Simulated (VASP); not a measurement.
# Ti3Be (I4/mmm) in VASP: further runs

Aim: see how the results for Ti3Be move with the level of theory and the settings. Levels: BLYP, PBEsol, LDA. Tasks: single point.

Program: VASP 6.6.1. These are calculated values, not measurements. Logs are shortened: lines on timing, memory, paths and dates and some standing lists are left out, and cuts for length are marked.

**1. The cell of the first run**

It takes space group I4/mmm (No. 139, tetragonal). Conventional cell: a = 3.850 Å, b = 3.850 Å, c = 8.026 Å, α = 90.00°, β = 90.00°, γ = 90.00°. Within 3.6 Å of Ti (site symmetry -4m2) lie 8 Ti at 2.72 to 2.78 Å and 4 Be at 2.78 Å. Ti (site symmetry 4/mmm) has 4 Be at 2.72 Å and 8 Ti at 2.78 Å within 3.6 Å. Within 3.6 Å of Be (site symmetry 4/mmm) lie 12 Ti at 2.72 to 2.78 Å.

**2. Single point, BLYP**

The input, INCAR:

```
AGGAC = 1.0 ; AGGAX = 1.0
ALDAC = 0.0 ; ALDAX = 1.0
ALGO = Normal ; EDIFF = 1E-6
ENCUT = 600 ; GGA = B5
GGA_COMPAT = False ; ISIF = 2
ISMEAR = 0 ; LASPH = True
LCHARG = True ; LELF = True
LREAL = False ; LVHAR = True
LWAVE = False ; NBANDS = 27
NELM = 120 ; PREC = Accurate
SIGMA = 0.1
```

The input, KPOINTS:

```
k-points
0
Gamma
  8 8 8
```

The input, POSCAR:

```
Ti3Be
1.0
   -1.9252100000      1.9252100000      4.0129900000
    1.9252100000     -1.9252100000      4.0129900000
    1.9252100000      1.9252100000     -4.0129900000
Ti Be
3 1
Direct
    0.7500000000      0.2500000000      0.5000000000
    0.2500000000      0.7500000000      0.5000000000
    0.5000000000      0.5000000000      0.0000000000
    0.0000000000      0.0000000000      0.0000000000
```

Potentials or basis: VASP PAW PBE potentials, release 64 (Ti_sv, Be).

Started as:

```
> cat potpaw_PBE.64/Ti_sv/POTCAR potpaw_PBE.64/Be/POTCAR > POTCAR
> mpirun -np 1 vasp_std > vasp.out
```

OUTCAR:

```text
EDIFF = 1E-6
   ENCUT = 600
   GGA = B5
   ISIF = 2
   ISMEAR = 0
   LASPH = True
   LREAL = False
   NELM = 120
   PREC = Accurate

 ion  position               nearest neighbor table
   1  0.750  0.250  0.500-   2 2.72   2 2.72   2 2.72   2 2.72   3 2.78   3 2.78   3 2.78   3 2.78

   2  0.250  0.750  0.500-   1 2.72   1 2.72   1 2.72   1 2.72   3 2.78   3 2.78   3 2.78   3 2.78

   3  0.500  0.500  0.000-   2 2.78   1 2.78   1 2.78   2 2.78   1 2.78   2 2.78   2 2.78   1 2.78

   4  0.000  0.000  0.000-

  LATTYP: Found a body centered tetragonal cell.
 ALAT       =     3.8504200000
 C/A-ratio  =     2.0844427361

  Lattice vectors:

 A1 = (  -1.9252100000,   1.9252100000,   4.0129900000)
 A2 = (   1.9252100000,  -1.9252100000,   4.0129900000)
 A3 = (   1.9252100000,   1.9252100000,  -4.0129900000)

Analysis of symmetry for initial positions (statically):
=====================================================================
 Subroutine PRICEL returns:
 Original cell was already a primitive cell.

 Routine SETGRP: Setting up the symmetry group for a
 body centered tetragonal supercell.

 Subroutine GETGRP returns: Found 16 space group operations
 (whereof 16 operations were pure point group operations)
 out of a pool of 16 trial point group operations.

The static configuration has the point symmetry D_4h.

Analysis of symmetry for dynamics (positions and initial velocities):
=====================================================================
 Subroutine PRICEL returns:
 Original cell was already a primitive cell.

 Routine SETGRP: Setting up the symmetry group for a
 body centered tetragonal supercell.

 Subroutine GETGRP returns: Found 16 space group operations
 (whereof 16 operations were pure point group operations)
 out of a pool of 16 trial point group operations.

The dynamic configuration has the point symmetry D_4h.

 Subroutine INISYM returns: Found 16 space group operations
 (whereof 16 operations are pure point group operations),
 and found     1 'primitive' translations

----------------------------------------------------------------------------------------

                                     Primitive cell

  volume of cell :      59.4955

  direct lattice vectors                    reciprocal lattice vectors
    -1.925210000  1.925210000  4.012990000     0.000000000  0.259711928  0.124595377
     1.925210000 -1.925210000  4.012990000     0.259711928  0.000000000  0.124595377
     1.925210000  1.925210000 -4.012990000     0.259711928  0.259711928  0.000000000

  length of vectors
     4.849428402  4.849428402  4.849428402     0.288052587  0.288052587  0.367288130

  position of ions in fractional coordinates (direct lattice)
     0.750000000  0.250000000  0.500000000
     0.250000000  0.750000000  0.500000000
     0.500000000  0.500000000  0.000000000
     0.000000000  0.000000000  0.000000000

  ion indices of the primitive-cell ions
   primitive index   ion index
                 1           1
                 2           2
                 3           3
                 4           4

----------------------------------------------------------------------------------------

 KPOINTS: k-points

Automatic generation of k-mesh.
 Grid dimensions read from file:
 generate k-points for:    8    8    8

 Generating k-lattice:

  Cartesian coordinates                     Fractional coordinates (reciprocal lattice)
     0.000000000  0.032463991  0.015574422     0.125000000  0.000000000  0.000000000
     0.032463991  0.000000000  0.015574422     0.000000000  0.125000000  0.000000000
     0.032463991  0.032463991  0.000000000     0.000000000  0.000000000  0.125000000

  Length of vectors
     0.036006573  0.036006573  0.045911016

  Shift w.r.t. Gamma in fractional coordinates (k-lattice)
     0.000000000  0.000000000  0.000000000

 Subroutine IBZKPT returns following result:
 ===========================================

 Found     59 irreducible k-points:

 Following reciprocal coordinates:
            Coordinates               Weight
  0.000000  0.000000  0.000000      1.000000
  0.125000  0.000000 -0.000000      8.000000
  0.250000  0.000000 -0.000000      8.000000
  0.375000  0.000000 -0.000000      8.000000
  0.500000  0.000000 -0.000000      4.000000
  0.125000  0.125000 -0.000000      8.000000
[... 16 lines left out ...]
  0.250000  0.125000  0.125000     16.000000
  0.375000  0.125000  0.125000      8.000000
 [... further k-points ...]
   k-points           NKPTS =     59   k-points in BZ     NKDIM =     59   number of bands    NBANDS=     27
   number of dos      NEDOS =    301   number of ions     NIONS =      4
   total plane-waves  NPLWV =  64000
   dimension x,y,z NGX =    40 NGY =   40 NGZ =   40
   dimension x,y,z NGXF=    80 NGYF=   80 NGZF=   80
   ions per type =               3   1
   NGX,Y,Z   is equivalent  to a cutoff of  13.71, 13.71, 13.71 a.u.
   NGXF,Y,Z  is equivalent  to a cutoff of  27.43, 27.43, 27.43 a.u.
 SYSTEM =  unknown system
   PREC   = accura    normal or accurate (medium, high low for compatibility)
   ISTART =      0    job   : 0-new  1-cont  2-samecut
   ICHARG =      2    charge: 1-file 2-atom 10-const
   ISPIN  =      1    spin polarized calculation?
   LNONCOLLINEAR =      F non collinear calculations
   LSORBIT =      F    spin-orbit coupling
   LASPH  =      T    aspherical Exc in radial PAW
   ENCUT  =  600.0 eV  44.10 Ry    6.64 a.u.   9.69  9.69  9.69*2*pi/ulx,y,z
   NELM   =    120;   NELMIN=  2; NELMDL= -5     # of ELM steps
   EDIFF  = 0.1E-05   stopping-criterion for ELM
   LREAL  =      F    real-space projection
   EDIFFG = 0.1E-04   stopping-criterion for IOM
   NSW    =      0    number of steps for IOM
   IBRION =     -1    ionic relax: 0-MD 1-quasi-New 2-CG
   NFREE  =      0    steps in history (QN), initial steepest desc. (CG)
   ISIF   =      2    stress and relaxation
   ISYM   =      2    0-nonsym 1-usesym 2-fastsym
   POTIM  = 0.5000    time-step for ionic-motion
   TEBEG  =    0.0;   TEEND  =   0.0 temperature during run
   PSTRESS=    0.0 pullay stress
   NELECT =      38.0000    total number of electrons
   NUPDOWN=      -1.0000    fix difference up-down
   EMIN   =  10.00;   EMAX   =-10.00  energy-range for DOS
   EFERMI =   0.00;   METHOD = LEGACY
   ISMEAR =     0;   SIGMA  =   0.10  broadening in eV -4-tet -1-fermi 0-gaus
   EFERMI_NEDOS =   21; number of points for ismear=-14 and -15
   IALGO  =     38    algorithm
   IMIX   =      4    mixing-type and parameters
     AMIX     =   0.40;   BMIX     =  1.00
     AMIX_MAG =   1.60;   BMIX_MAG =  1.00
  volume/ion in A,a.u.               =      14.87       100.37
  Fermi-wavevector in a.u.,A,eV,Ry     =   1.409855  2.664241 27.044198  1.987693
  Thomas-Fermi vector in A             =   2.531869
   LORBIT       =      0    0 simple, 1 ext, 2 COOP (PROOUT), +10 PAW based schemes
   GGA     = B5    functional components
   LHFCALC =     F    Hartree Fock is set to
   AEXX    =    0.0000 exact exchange contribution
   IVDW    =     0    specifies the selected vdW correction
   LEPSILON=     F    determine dielectric tensor
   LRPA    =     F    only Hartree local field effects (RPA)
 non-spin polarized calculation
 Gauss-broadening in eV      SIGMA  =   0.10
  energy-cutoff  :      600.00
  volume of cell :       59.50
 maximum number of plane-waves:      2004
   NGX = 19   NGY = 19   NGZ = 19

 number of electron      37.9999997 magnetization

 Free energy of the ion-electron system (eV)
  ---------------------------------------------------
  ext. energy  EPLUGINS =         0.00000000
  ---------------------------------------------------
  free energy    TOTEN  =       -23.43326478 eV

  energy without entropy =      -23.41942208  energy(sigma->0) =      -23.42634343

 E-fermi :   8.3131     XC(G=0): -10.8712

 val. band max:        8.3049320109   @ k =   0.2500   0.2500  -0.0000
 cond. band min:       8.3327619302   @ k =  -0.3750   0.2500   0.0000
 fundamental gap:      0.0278299193
 Fermi energy:         8.3131126330

 k-point     1 :       0.0000    0.0000    0.0000
  band No.  band energies     occupation
      1     -47.9780      2.00000
      2     -47.7734      2.00000
      3     -47.7300      2.00000
      4     -24.6495      2.00000
      5     -24.5324      2.00000
      6     -24.5324      2.00000
[... 19 lines left out ...]
     26      11.3979      0.00000
     27      11.3979      0.00000

 k-point     2 :       0.1250    0.0000   -0.0000
  band No.  band energies     occupation
      1     -47.9685      2.00000
      2     -47.7762      2.00000
      3     -47.7366      2.00000
      4     -24.6476      2.00000
      5     -24.5193      2.00000
      6     -24.5102      2.00000
[... 19 lines left out ...]
     26      11.2588      0.00000
     27      11.8165      0.00000

 k-point     3 :       0.2500    0.0000   -0.0000
  band No.  band energies     occupation
      1     -47.9420      2.00000
      2     -47.7842      2.00000
      3     -47.7548      2.00000
      4     -24.6244      2.00000
      5     -24.4942      2.00000
      6     -24.4861      2.00000
[... 19 lines left out ...]
     26      11.0401      0.00000
     27      11.4786      0.00000

 k-point     4 :       0.3750    0.0000   -0.0000
  band No.  band energies     occupation
      1     -47.9062      2.00000
      2     -47.8004      2.00000
      3     -47.7742      2.00000
      4     -24.5853      2.00000
      5     -24.4930      2.00000
      6     -24.4512      2.00000
[... 19 lines left out ...]
     26      10.8152      0.00000
     27      11.0237      0.00000

 k-point     5 :       0.5000    0.0000   -0.0000
  band No.  band energies     occupation
      1     -47.8828      2.00000
      2     -47.8176      2.00000
      3     -47.7802      2.00000
      4     -24.5758      2.00000
      5     -24.4607      2.00000
      6     -24.4370      2.00000
[... 19 lines left out ...]
     26      10.5408      0.00000
     27      10.6887      0.00000

 k-point     6 :       0.1250    0.1250   -0.0000
  band No.  band energies     occupation
      1     -47.9561      2.00000
      2     -47.7824      2.00000
      3     -47.7428      2.00000
      4     -24.6468      2.00000
      5     -24.5379      2.00000
      6     -24.4852      2.00000
[... 444 lines left out ...]
      1     -47.8448      2.00000
      2     -47.8165      2.00000
      3     -47.8158      2.00000
      4     -24.7841      2.00000
      5     -24.6261      2.00000
      6     -24.5928      2.00000
[... 19 lines left out ...]
     26      10.8474      0.00000
     27      11.2247      0.00000

 k-point    22 :       0.1250    0.1250    0.1250
  band No.  band energies     occupation
      1     -47.9180      2.00000
      2     -47.7886      2.00000
      3     -47.7732      2.00000
      4     -24.7004      2.00000
      5     -24.4997      2.00000
      6     -24.4851      2.00000
[... 19 lines left out ...]
     26      11.0379      0.00000
     27      11.1692      0.00000

 k-point    23 :       0.2500    0.1250    0.1250
  band No.  band energies     occupation
      1     -47.8881      2.00000
      2     -47.8023      2.00000
      3     -47.7887      2.00000
      4     -24.6984      2.00000
      5     -24.5330      2.00000
      6     -24.5030      2.00000
[... 19 lines left out ...]
     26      10.9800      0.00000
     27      11.3202      0.00000

 k-point    24 :       0.3750    0.1250    0.1250
  band No.  band energies     occupation
      1     -47.8687      2.00000
      2     -47.8169      2.00000
      3     -47.7933      2.00000
      4     -24.6818      2.00000
      5     -24.5567      2.00000
      6     -24.5182      2.00000
[... 19 lines left out ...]
     26      10.9256      0.00000
     27      11.3063      0.00000

 [... further k-points ...]

------------------------ aborting loop because EDIFF is reached ----------------------------------------

  FORCE on cell =-STRESS in cart. coord.  units (eV):
  Direction    XX          YY          ZZ          XY          YZ          ZX
  --------------------------------------------------------------------------------------
  -------------------------------------------------------------------------------------
  Total        1.0634167      1.0634167      1.3426584      0.0000000     -0.0000000      0.0000000
  in kB       28.6371497     28.6371497     36.1569521      0.0000000     -0.0000000      0.0000000
  external PRESSURE =      31.1437505 kB  Pullay stress =       0.0000000 kB

 VOLUME and BASIS-vectors are now :
 -----------------------------------------------------------------------------
  energy-cutoff  :      600.00
  volume of cell :       59.50
      direct lattice vectors                 reciprocal lattice vectors
    -1.925210000  1.925210000  4.012990000     0.000000000  0.259711928  0.124595377
     1.925210000 -1.925210000  4.012990000     0.259711928  0.000000000  0.124595377
     1.925210000  1.925210000 -4.012990000     0.259711928  0.259711928  0.000000000

 POSITION                                       TOTAL-FORCE (eV/Angst)
 -----------------------------------------------------------------------------------
     -0.00000      1.92521      2.00650         0.000000      0.000000     -0.000000
      1.92521     -0.00000      2.00650        -0.000000     -0.000000     -0.000000
      0.00000      0.00000      4.01299        -0.000000      0.000000      0.000000
      0.00000      0.00000      0.00000        -0.000000      0.000000      0.000000
 -----------------------------------------------------------------------------------
    total drift:                               -0.000000     -0.000000      0.000000

  FREE ENERGIE OF THE ION-ELECTRON SYSTEM (eV)
  ---------------------------------------------------
  free  energy   TOTEN  =       -23.4332647833 eV

  energy  without entropy=      -23.4194220842  energy(sigma->0) =      -23.42634343
```

Wall time 6.1 min (1 thread of Intel Xeon 8259CL, shared host); peak memory 0.29 GiB.

Results:

* Free energy: -23.4333 eV
* Pressure: 3.1 GPa
* Band gap on the k mesh: zero (band 19 reaches 8.55 eV, above the bottom of band 20 at 8.19 eV)

Stress tensor (GPa, compression positive):
```
2.86 0.00 0.00
0.00 2.86 0.00
0.00 0.00 3.62
```

Caveat: the PAW data sets were made with another functional, which shifts forces and pressure a little.

[end of part 1 of 2]
